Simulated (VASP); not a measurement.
# V4GeS8: magnetic orders, part 2 of 3

Aim: compare collinear orders of V4GeS8. The start is a computed cell from the Materials Project.

VASP 6.6.1, plane waves and PAW; the level of theory is named at each step.

Still holding for the runs below: The magnetic state follows from one typed start and may not be the lowest.

So far: The starting structure; Magnetic order, start order ferro.

### Step 2. Magnetic order, start order ferro (continued)

Level of this step: PBE, DFT+U (V d 3.2 eV), spin-polarised, from parallel moments; plane waves and PAW (V_sv, Ge_d, S) (VASP).

Force by atom:

| atom | x (eV/Å) | y (eV/Å) | z (eV/Å) | size |
| --- | --- | --- | --- | --- |
| V1 | 0.00 | -1.95 | 0.96 | 2.17 |
| V2 | 0.00 | 1.95 | 0.96 | 2.17 |
| V3 | -1.56 | 0.00 | -0.65 | 1.69 |
| V4 | 1.56 | 0.00 | -0.65 | 1.69 |
| Ge5 | 0.00 | 0.00 | 0.04 | 0.04 |
| S6 | -1.19 | 0.00 | 0.13 | 1.20 |
| S7 | 1.19 | 0.00 | 0.13 | 1.20 |
| S8 | 0.18 | 0.00 | 0.01 | 0.18 |
| S9 | -0.18 | 0.00 | 0.01 | 0.18 |
| S10 | 0.00 | -0.48 | -0.58 | 0.75 |
| S11 | 0.00 | 0.48 | -0.58 | 0.75 |
| S12 | 0.00 | -0.07 | 0.11 | 0.13 |
| S13 | 0.00 | 0.07 | 0.11 | 0.13 |

Spin density in the ac plane of the conventional cell at fractional y = 0.000, with atoms of V and Ge and S within 0.2 Å of it.

Ten even steps from '_' (-0.76 × 1e-1 e/Å³) to '@' (9.50 × 1e-1 e/Å³), each cell a mean:
```
______________________________________
______________________________________
______________________________________
______________________________________
______________________________________
______________________________________
______________________________________
____________..__________....__________
..________..______________..________..
..____________________________________
______________________________________
__________..__________________________
__......::::..__________....::......__
__..==**##--..____________..++##++::__
__..--@@%%--..____________..**@@**..__
....--====--..__________..::======::..
__............____________....__....__
______________________________________
______________________________________
______________________________________
______________________________________
______________________________________
______________________________________
______________________________________
```
Columns run along a (6.8 Å), rows up along c (9.6 Å), edges of the conventional cell, whose origin can differ from the input's. Atoms in or near the plane, at fractional coordinates: V at (0.81, 0.40), V at (0.19, 0.40), Ge at (0.00, 0.99), S at (0.75, 0.63), S at (0.25, 0.63), S at (0.73, 0.13), S at (0.27, 0.13).

Valence density in the ac plane of the conventional cell at fractional y = 0.000, with atoms of V and Ge and S within 0.2 Å of it. It is the smooth field of the valence electrons, not physical close to the nuclei.

Values in e/Å³, 13 rows by 16 columns, each cell a mean:
```
 9  3  0  0  0  0  0  0  0  0  0  0  0  0  1  7
 0  0  0  0  0  0  0  0  0  0  0  0  0  0  0  0
 0  0  0  0  0  0  0  0  0  0  0  0  0  0  0  0
 0  0  0  1  1  0  0  0  0  0  0  1  1  0  0  0
 0  0  1  1  0  1  1  0  0  0  1  1  1  1  1  0
 0  0  1  1  1  1  0  0  0  0  1  1  1  1  0  0
 0  0  1  1  1  0  0  0  0  0  0  1  1  1  0  0
 0  2  8 11  5  1  0  0  0  0  0  2  9 10  3  0
 0  1  4  5  2  0  0  0  0  0  0  1  4  5  1  0
 0  0  0  0  0  0  0  0  0  0  0  0  0  0  0  0
 0  0  1  1  1  1  1  0  0  0  1  1  1  1  0  0
 0  0  1  1  1  1  1  0  0  0  1  1  1  1  1  0
10  3  1  1  1  0  0  0  0  0  0  0  1  1  2  8
```
Columns run along a (6.8 Å), rows up along c (9.6 Å), edges of the conventional cell, whose origin can differ from the input's. Atoms in or near the plane, at fractional coordinates: V at (0.81, 0.40), V at (0.19, 0.40), Ge at (0.00, 0.99), S at (0.75, 0.63), S at (0.25, 0.63), S at (0.73, 0.13), S at (0.27, 0.13).

The largest moment at the end is 1.83 μB, and the moments of the cell sum to 5.17 μB.

### Step 3. Magnetic order, start order antiferro

This step: PBE, DFT+U (V d 3.2 eV), spin-polarised, from moments of both signs; plane waves and PAW (V_sv, Ge_d, S) (VASP 6.6.1).

Input file INCAR:

```
SYSTEM = V4GeS8
PREC = Normal
ENCUT = 380
EDIFF = 1E-06
NELM = 150
ISMEAR = -1
SIGMA = 0.1
LREAL = .FALSE.
ALGO = Normal
GGA = PE
NBANDS = 73
ISPIN = 2
MAGMOM = 2 2 -2 -2 0 0 0 0 0 0 0 0 0
LDAU = .TRUE.
LDAUTYPE = 2
LDAUL = 2 -1 -1
LDAUU = 3.2 0 0
LDAUJ = 0 0 0
LDAUPRINT = 1
LASPH = .TRUE.
LMAXMIX = 4
LORBIT = 11
LWAVE = .FALSE.
LCHARG = .TRUE.
KPAR = 4
AMIX = 0.2
BMIX = 1E-04
AMIX_MAG = 0.8
BMIX_MAG = 1E-04
```

Input file POSCAR:

```
V4GeS8
1.0
   -3.4060540000      3.4727610000      4.8171830000
    3.4060540000     -3.4727610000      4.8171830000
    3.4060540000      3.4727610000     -4.8171830000
V Ge S
4 1 8
Direct
    0.3946100000      0.6035370000      0.7910730000
    0.8124640000      0.6035370000      0.2089270000
    0.3950290000      0.2006040000      0.8055750000
    0.3950290000      0.5894540000      0.1944250000
    0.9943470000      0.9943470000      0.0000000000
    0.6286950000      0.3750640000      0.7463690000
    0.6286950000      0.8823260000      0.2536310000
    0.1343830000      0.8628350000      0.7284520000
    0.1343830000      0.4059310000      0.2715480000
    0.1079480000      0.3690370000      0.7389110000
    0.6301260000      0.3690370000      0.2610890000
    0.5880270000      0.8630960000      0.7249310000
    0.1381650000      0.8630960000      0.2750690000
```

Input file KPOINTS:

```
Automatic mesh
0
Gamma
6 6 6
0 0 0
```

The projector-augmented-wave data sets are V_sv, Ge_d and S (PBE family, release 64).

Launch:

```bash
$ mpirun -np 4 vasp_std
```

What it wrote:

```text
[... set-up lines as in an earlier step ...]
 entering main loop
       N       E                     dE             d eps       ncg     rms          rms(c)
DAV:   1     0.129509987953E+04    0.12951E+04   -0.49413E+04 18805   0.176E+03
DAV:   2     0.940690553477E+02   -0.12010E+04   -0.11404E+04 14091   0.578E+02
DAV:   3    -0.711047883240E+02   -0.16517E+03   -0.15811E+03 16784   0.157E+02
DAV:   4    -0.819817677569E+02   -0.10877E+02   -0.10699E+02 16304   0.442E+01
DAV:   5    -0.823696653091E+02   -0.38790E+00   -0.38612E+00 17000   0.861E+00    0.479E+01
DAV:   6    -0.734976862619E+02    0.88720E+01   -0.51623E+01 17235   0.310E+01    0.230E+01
DAV:   7    -0.723111277634E+02    0.11866E+01   -0.67135E+00 16544   0.138E+01    0.191E+01
DAV:   8    -0.725001632566E+02   -0.18904E+00   -0.53096E+00 17272   0.110E+01    0.125E+01
DAV:   9    -0.723467780678E+02    0.15339E+00   -0.19665E+00 17125   0.873E+00    0.784E+00
DAV:  10    -0.723505813301E+02   -0.38033E-02   -0.31811E-01 16843   0.346E+00    0.521E+00
DAV:  11    -0.723554860777E+02   -0.49047E-02   -0.26277E-01 16478   0.269E+00    0.171E+00
DAV:  12    -0.723737819936E+02   -0.18296E-01   -0.58770E-02 15497   0.132E+00    0.828E-01
DAV:  13    -0.723815086350E+02   -0.77266E-02   -0.19637E-02 16587   0.556E-01    0.486E-01
DAV:  14    -0.723837500706E+02   -0.22414E-02   -0.32500E-03 16291   0.258E-01    0.357E-01
DAV:  15    -0.723868193793E+02   -0.30693E-02   -0.24477E-03 17306   0.257E-01    0.253E-01
DAV:  16    -0.723888213657E+02   -0.20020E-02   -0.18292E-03 16374   0.250E-01    0.135E-01
DAV:  17    -0.723891712145E+02   -0.34985E-03   -0.39275E-04 16187   0.947E-02    0.936E-02
DAV:  18    -0.723894258558E+02   -0.25464E-03   -0.20558E-04 16893   0.702E-02    0.551E-02
DAV:  19    -0.723894866080E+02   -0.60752E-04   -0.50223E-05 15978   0.356E-02    0.290E-02
DAV:  20    -0.723895166457E+02   -0.30038E-04   -0.21757E-05 16378   0.219E-02    0.172E-02
DAV:  21    -0.723895245361E+02   -0.78905E-05   -0.87993E-06 14091   0.141E-02    0.112E-02
DAV:  22    -0.723895265902E+02   -0.20540E-05   -0.28898E-06 13444   0.839E-03    0.538E-03
DAV:  23    -0.723895272702E+02   -0.68008E-06   -0.76937E-07  9572   0.457E-03
   1 F= -.72389527E+02 E0= -.72348795E+02  d E =-.814650E-01  mag=     0.1372
```

The job ended after 5.4 min (4 MPI ranks of AMD EPYC 7R43, shared host; peak memory 2.7 GiB; 21 min of CPU time).

OUTCAR, selected parts (step 3):

```text
The static configuration has the point symmetry C_2v.

 Found     46 irreducible k-points:

   NELECT =     114.0000    total number of electrons

atom =   1  type =  1  l = 2

 onsite density matrix

spin component  1

  0.2856 -0.0000  0.0000 -0.0063  0.0000
 -0.0000  0.7704 -0.0131  0.0000 -0.0436
  0.0000 -0.0131  0.2748  0.0000 -0.0790
 -0.0063  0.0000  0.0000  0.5079  0.0000
  0.0000 -0.0436 -0.0790  0.0000  0.4970

spin component  2

  0.2190 -0.0000  0.0000  0.0194 -0.0000
 -0.0000  0.1461  0.0191  0.0000  0.0168
  0.0000  0.0191  0.2084  0.0000 -0.0007
  0.0194  0.0000  0.0000  0.0833 -0.0000
 -0.0000  0.0168 -0.0007 -0.0000  0.0682

 occupancies and eigenvectors

  o =  0.0645  v =  0.0000  0.0000  0.0000  0.0000  0.0000  0.0000 -0.2094  0.0324  0.0000  0.9773      0.0000  0.0000  0.0000  0.0000  0.0000  0.0000  0.0000  0.0000  0.0000  0.0000
  o =  0.0806  v =  0.0000  0.0000  0.0000  0.0000  0.0000  0.1386  0.0000 -0.0000 -0.9903  0.0000      0.0000  0.0000  0.0000  0.0000  0.0000  0.0000  0.0000  0.0000  0.0000  0.0000
  o =  0.1442  v =  0.0000  0.0000  0.0000  0.0000  0.0000  0.0000  0.9376 -0.2770  0.0000  0.2101      0.0000  0.0000  0.0000  0.0000  0.0000  0.0000  0.0000  0.0000  0.0000  0.0000
  o =  0.2139  v =  0.0000  0.0000  0.0000  0.0000  0.0000  0.0000 -0.2775 -0.9603  0.0000 -0.0276      0.0000  0.0000  0.0000  0.0000  0.0000  0.0000  0.0000  0.0000  0.0000  0.0000
  o =  0.2217  v =  0.0000  0.0000  0.0000  0.0000  0.0000 -0.9903  0.0000 -0.0000 -0.1386  0.0000      0.0000  0.0000  0.0000  0.0000  0.0000  0.0000  0.0000  0.0000  0.0000  0.0000
  o =  0.2483  v =  0.0000 -0.0496 -0.9494  0.0000 -0.3102  0.0000  0.0000  0.0000  0.0000  0.0000      0.0000  0.0000  0.0000  0.0000  0.0000  0.0000  0.0000  0.0000  0.0000  0.0000
  o =  0.2854  v =  0.9996 -0.0000  0.0000  0.0283  0.0000  0.0000  0.0000  0.0000  0.0000  0.0000      0.0000  0.0000  0.0000  0.0000  0.0000  0.0000  0.0000  0.0000  0.0000  0.0000
  o =  0.5081  v =  0.0283  0.0000 -0.0000 -0.9996  0.0000  0.0000  0.0000  0.0000  0.0000  0.0000      0.0000  0.0000  0.0000  0.0000  0.0000  0.0000  0.0000  0.0000  0.0000  0.0000
  o =  0.5167  v = -0.0000  0.1449 -0.3141  0.0000  0.9383  0.0000  0.0000  0.0000  0.0000  0.0000      0.0000  0.0000  0.0000  0.0000  0.0000  0.0000  0.0000  0.0000  0.0000  0.0000
  o =  0.7772  v =  0.0000 -0.9882  0.0016 -0.0000  0.1532  0.0000  0.0000  0.0000  0.0000  0.0000      0.0000  0.0000  0.0000  0.0000  0.0000  0.0000  0.0000  0.0000  0.0000  0.0000

atom =   2  type =  1  l = 2

 onsite density matrix

spin component  1

  0.2856 -0.0000  0.0000  0.0063  0.0000
 -0.0000  0.7704  0.0131  0.0000  0.0436
  0.0000  0.0131  0.2748  0.0000 -0.0790
  0.0063  0.0000  0.0000  0.5079  0.0000
  0.0000  0.0436 -0.0790  0.0000  0.4970

spin component  2

  0.2190 -0.0000  0.0000 -0.0194 -0.0000
 -0.0000  0.1461 -0.0191  0.0000 -0.0168
  0.0000 -0.0191  0.2084  0.0000 -0.0007
 -0.0194  0.0000  0.0000  0.0833 -0.0000
 -0.0000 -0.0168 -0.0007 -0.0000  0.0682

 occupancies and eigenvectors

  o =  0.0645  v =  0.0000  0.0000  0.0000  0.0000  0.0000  0.0000  0.2094  0.0324  0.0000  0.9773      0.0000  0.0000  0.0000  0.0000  0.0000  0.0000  0.0000  0.0000  0.0000  0.0000
  o =  0.0806  v =  0.0000  0.0000  0.0000  0.0000  0.0000  0.1386  0.0000 -0.0000  0.9903  0.0000      0.0000  0.0000  0.0000  0.0000  0.0000  0.0000  0.0000  0.0000  0.0000  0.0000
  o =  0.1442  v =  0.0000  0.0000  0.0000  0.0000  0.0000  0.0000 -0.9376 -0.2770 -0.0000  0.2101      0.0000  0.0000  0.0000  0.0000  0.0000  0.0000  0.0000  0.0000  0.0000  0.0000
  o =  0.2139  v =  0.0000  0.0000  0.0000  0.0000  0.0000  0.0000  0.2775 -0.9603 -0.0000 -0.0276      0.0000  0.0000  0.0000  0.0000  0.0000  0.0000  0.0000  0.0000  0.0000  0.0000
  o =  0.2217  v =  0.0000  0.0000  0.0000  0.0000  0.0000 -0.9903  0.0000 -0.0000  0.1386  0.0000      0.0000  0.0000  0.0000  0.0000  0.0000  0.0000  0.0000  0.0000  0.0000  0.0000
  o =  0.2483  v = -0.0000 -0.0496  0.9494 -0.0000  0.3102  0.0000  0.0000  0.0000  0.0000  0.0000      0.0000  0.0000  0.0000  0.0000  0.0000  0.0000  0.0000  0.0000  0.0000  0.0000
  o =  0.2854  v =  0.9996 -0.0000  0.0000 -0.0283  0.0000  0.0000  0.0000  0.0000  0.0000  0.0000      0.0000  0.0000  0.0000  0.0000  0.0000  0.0000  0.0000  0.0000  0.0000  0.0000
  o =  0.5081  v =  0.0283  0.0000  0.0000  0.9996 -0.0000  0.0000  0.0000  0.0000  0.0000  0.0000      0.0000  0.0000  0.0000  0.0000  0.0000  0.0000  0.0000  0.0000  0.0000  0.0000
  o =  0.5167  v = -0.0000  0.1449  0.3141 -0.0000 -0.9383  0.0000  0.0000  0.0000  0.0000  0.0000      0.0000  0.0000  0.0000  0.0000  0.0000  0.0000  0.0000  0.0000  0.0000  0.0000
  o =  0.7772  v = -0.0000  0.9882  0.0016 -0.0000  0.1532  0.0000  0.0000  0.0000  0.0000  0.0000      0.0000  0.0000  0.0000  0.0000  0.0000  0.0000  0.0000  0.0000  0.0000  0.0000

atom =   3  type =  1  l = 2

 onsite density matrix

spin component  1

  0.2220 -0.0377 -0.0000  0.0000 -0.0000
 -0.0377  0.1212 -0.0000  0.0000 -0.0000
 -0.0000 -0.0000  0.2158 -0.0113  0.0072
  0.0000  0.0000 -0.0113  0.1520 -0.0043
 -0.0000 -0.0000  0.0072 -0.0043  0.0791

spin component  2

  0.2809  0.0425  0.0000  0.0000 -0.0000
  0.0425  0.8030  0.0000  0.0000 -0.0000
  0.0000  0.0000  0.2690 -0.0148  0.0066
  0.0000  0.0000 -0.0148  0.3853 -0.0047
[...]
o =  0.2345  v = -0.9489 -0.3156  0.0000 -0.0000  0.0000  0.0000  0.0000  0.0000  0.0000  0.0000      0.0000  0.0000  0.0000  0.0000  0.0000  0.0000  0.0000  0.0000  0.0000  0.0000
  o =  0.2671  v =  0.0000  0.0000  0.0000  0.0000  0.0000  0.0000 -0.0000 -0.9922  0.1230  0.0224      0.0000  0.0000  0.0000  0.0000  0.0000  0.0000  0.0000  0.0000  0.0000  0.0000
  o =  0.2775  v =  0.0000  0.0000  0.0000  0.0000  0.0000 -0.9968 -0.0805  0.0000  0.0000 -0.0000      0.0000  0.0000  0.0000  0.0000  0.0000  0.0000  0.0000  0.0000  0.0000  0.0000
  o =  0.3869  v =  0.0000  0.0000  0.0000  0.0000  0.0000  0.0000  0.0000  0.1221  0.9918 -0.0375      0.0000  0.0000  0.0000  0.0000  0.0000  0.0000  0.0000  0.0000  0.0000  0.0000
  o =  0.5331  v =  0.0000  0.0000  0.0000  0.0000  0.0000  0.0000  0.0000  0.0268  0.0345  0.9990      0.0000  0.0000  0.0000  0.0000  0.0000  0.0000  0.0000  0.0000  0.0000  0.0000
  o =  0.8064  v =  0.0000  0.0000  0.0000  0.0000  0.0000  0.0805 -0.9968  0.0000  0.0000 -0.0000      0.0000  0.0000  0.0000  0.0000  0.0000  0.0000  0.0000  0.0000  0.0000  0.0000

 E-fermi :   6.4991

 spin component 1
 k-point     1 :       0.0000    0.0000    0.0000
  band No.  band energies     occupation
    ...
     53       5.1417      1.00000
     54       5.4638      0.99997
     55       5.6115      0.99986
     56       5.8416      0.99861
     57       5.8479      0.99852
     58       6.5527      0.36927
     59       6.5692      0.33171
     60       7.5957      0.00002
     61       7.6194      0.00001
     62       8.5202      0.00000
    ...

 k-point     2 :       0.1667    0.0000    0.0000
  band No.  band energies     occupation
    ...
     53       5.1766      1.00000
     54       5.3636      0.99999
     55       5.5626      0.99991
     56       5.8808      0.99794
     57       5.9227      0.99687
     58       6.6595      0.16748
     59       6.8112      0.04227
     60       7.6070      0.00002
     61       7.7398      0.00000
     62       8.5185      0.00000
    ...

 k-point     3 :       0.3333   -0.0000    0.0000
  band No.  band energies     occupation
    ...
     53       5.1194      1.00000
     54       5.2424      1.00000
     55       5.5899      0.99989
     56       5.8799      0.99796
     57       6.0055      0.99287
     58       6.7810      0.05635
     59       7.0523      0.00394
     60       7.8072      0.00000
     61       7.9130      0.00000
     62       8.2782      0.00000
    ...

 k-point     4 :       0.5000    0.0000   -0.0000
  band No.  band energies     occupation
    ...
     53       4.8596      1.00000
     54       5.3219      0.99999
     55       5.6087      0.99986
     56       5.8572      0.99837
     57       6.0262      0.99124
     58       6.8183      0.03949
     59       7.0759      0.00312
     60       7.9118      0.00000
     61       8.0199      0.00000
     62       8.2175      0.00000
    ...

  Total        9.2079366      8.5241425     11.0229742      0.0000000      0.0000000      0.0000000
  in kB       64.7281719     59.9213681     77.4871720      0.0000000      0.0000000      0.0000000
  external PRESSURE =      67.3789040 kB  Pullay stress =       0.0000000 kB

 POSITION                                       TOTAL-FORCE (eV/Angst)
 -----------------------------------------------------------------------------------
      3.40605      2.02165      0.99751         0.000000     -1.166649      0.974678
      0.00000      1.45111      5.81470        -0.000000      1.166649      0.974678
      2.08161      3.47276     -1.01133        -1.791707     -0.000000     -0.986879
      1.32444     -0.00000      3.80585         1.791707     -0.000000     -0.986879
      0.00000      0.00000      9.57990        -0.000000     -0.000000      0.111366
      1.67829      3.47276      1.23989        -0.825536      0.000000      0.558642
      1.72776      0.00000      6.05708         0.825536     -0.000000      0.558642
      4.96229      0.00000      1.29470         0.222802     -0.000000     -0.158089
      1.84981      0.00000      1.29470        -0.222802     -0.000000     -0.158089
      3.40605      1.65936     -1.26175         0.000000     -1.045302     -0.706239
     -0.00000      1.81340      3.55544        -0.000000      1.045302     -0.706239
      3.40605      1.56226      3.49820        -0.000000      0.219582      0.262203
      3.40605     -1.56226      3.49820        -0.000000     -0.219582      0.262203
 -----------------------------------------------------------------------------------
    total drift:                               -0.000018      0.000006      0.001931

  FREE ENERGIE OF THE ION-ELECTRON SYSTEM (eV)
  ---------------------------------------------------
  free  energy   TOTEN  =       -72.3895272702 eV

  energy  without entropy=      -72.3080622612  energy(sigma->0) =      -72.34879477

 total charge
# of ion       s       p       d       tot
------------------------------------------
    1        2.250   6.233   3.031  11.515
    2        2.250   6.233   3.031  11.515
    3        2.256   6.237   3.032  11.524
    4        2.256   6.237   3.032  11.524
    5        1.099   1.099  10.112  12.310
    6        1.359   2.416   0.000   3.775
    7        1.359   2.416   0.000   3.775
    8        1.338   2.387   0.000   3.726
    9        1.338   2.387   0.000   3.726
   10        1.359   2.424   0.000   3.783
   11        1.359   2.424   0.000   3.783
   12        1.341   2.374   0.000   3.715
   13        1.341   2.374   0.000   3.715
--------------------------------------------------
tot         20.904  45.243  22.238  88.385

 magnetization (x)
# of ion       s       p       d       tot
------------------------------------------
    1        0.017   0.018   1.604   1.638
    2        0.017   0.018   1.604   1.638
    3       -0.016  -0.017  -1.475  -1.508
    4       -0.016  -0.017  -1.475  -1.508
    5       -0.002   0.003  -0.001  -0.000
    6       -0.002  -0.070   0.000  -0.072
    7       -0.002  -0.070   0.000  -0.072
    8       -0.002  -0.018   0.000  -0.020
    9       -0.002  -0.018   0.000  -0.020
   10        0.000   0.014   0.000   0.015
   11        0.000   0.014   0.000   0.015
   12        0.001   0.012   0.000   0.013
   13        0.001   0.012   0.000   0.013
--------------------------------------------------
tot         -0.007  -0.118   0.258   0.132

[... 8 parts as in an earlier step ...]

[... 9 further parts left out ...]
```

The gap is read on the k-mesh alone, so it is an upper bound where the band edges lie off the mesh. The gap is under twice the smearing width, so the edge states are partly filled and the run can't tell a small gap from a semimetal.

Numbers from this step:

```yaml
electronic_cycles: 23
free_energy_toten: -72.3895 eV
energy_at_zero_smearing: -72.3488 eV
fermi_energy: 6.499 eV
moment_of_the_cell_from_the_last_line_of_the_log: 0.1372 μB
metallic: no
gap_on_the_k_mesh: 0.1090 eV
least_direct_gap_on_the_k_mesh: 0.4411 eV
```

Spin moment in the PAW sphere by atom:

| atom | spin moment in the PAW sphere (μB) |
| --- | --- |
| V1 | 1.64 |
| V2 | 1.64 |
| V3 | -1.51 |
| V4 | -1.51 |
| Ge5 | 0.00 |
| S6 | -0.07 |
| S7 | -0.07 |
| S8 | -0.02 |
| S9 | -0.02 |
| S10 | 0.01 |
| S11 | 0.01 |
| S12 | 0.01 |
| S13 | 0.01 |

Force by atom:

| atom | x (eV/Å) | y (eV/Å) | z (eV/Å) | size |
| --- | --- | --- | --- | --- |
| V1 | 0.00 | -1.17 | 0.97 | 1.52 |
| V2 | 0.00 | 1.17 | 0.97 | 1.52 |
| V3 | -1.79 | 0.00 | -0.99 | 2.05 |
| V4 | 1.79 | 0.00 | -0.99 | 2.05 |
| Ge5 | 0.00 | 0.00 | 0.11 | 0.11 |
| S6 | -0.83 | 0.00 | 0.56 | 1.00 |
| S7 | 0.83 | 0.00 | 0.56 | 1.00 |
| S8 | 0.22 | 0.00 | -0.16 | 0.27 |
| S9 | -0.22 | 0.00 | -0.16 | 0.27 |
| S10 | 0.00 | -1.05 | -0.71 | 1.26 |
| S11 | 0.00 | 1.05 | -0.71 | 1.26 |
| S12 | 0.00 | 0.22 | 0.26 | 0.34 |
| S13 | 0.00 | -0.22 | 0.26 | 0.34 |

Spin density in the ac plane of the conventional cell at fractional y = 0.000, with atoms of V and Ge and S within 0.2 Å of it.

Ten even steps from '0' (-1.5 e/Å³) to '9' (0.0 e/Å³), each cell a mean:
```
9999999999999999999
9999999999999999999
9999999999999999999
9999999999999999999
9999999999999999999
9999999999999999999
9999999999999999999
9999999999999999999
9999999999999999999
9999999999999999999
9999999999999999999
9999999999999999999
9999999999999999999
9874479999999863589
9850169999999830379
9986689999999876789
9999999999999999999
9999999999999999999
9999999999999999999
9999999999999999999
9999999999999999999
9999999999999999999
9999999999999999999
9999999999999999999
```
Columns run along a (6.8 Å), rows up along c (9.6 Å), edges of the conventional cell, whose origin can differ from the input's. Atoms in or near the plane, at fractional coordinates: V at (0.81, 0.40), V at (0.19, 0.40), Ge at (0.00, 0.99), S at (0.75, 0.63), S at (0.25, 0.63), S at (0.73, 0.13), S at (0.27, 0.13).

(Continued in part 3 of 3.)

[Lines on the potential files, build, host, timing and source positions are cut from VASP's logs without a mark.]

[Logs are printed without paths, hosts, clocks, repeated set-up lines and the standing remarks that a program may print on its own settings, such as how far it seeks lower states.]

[Hosts, paths, dates, database ids (printed as entryN), source tags and the programs' standing remarks are cut or masked in the printed files.]

[Runs that stopped without an error message from VASP are left out.]

[In band tables of VASP the shares of atoms and orbitals are scaled to a sum of 1 inside the atoms' spheres.]
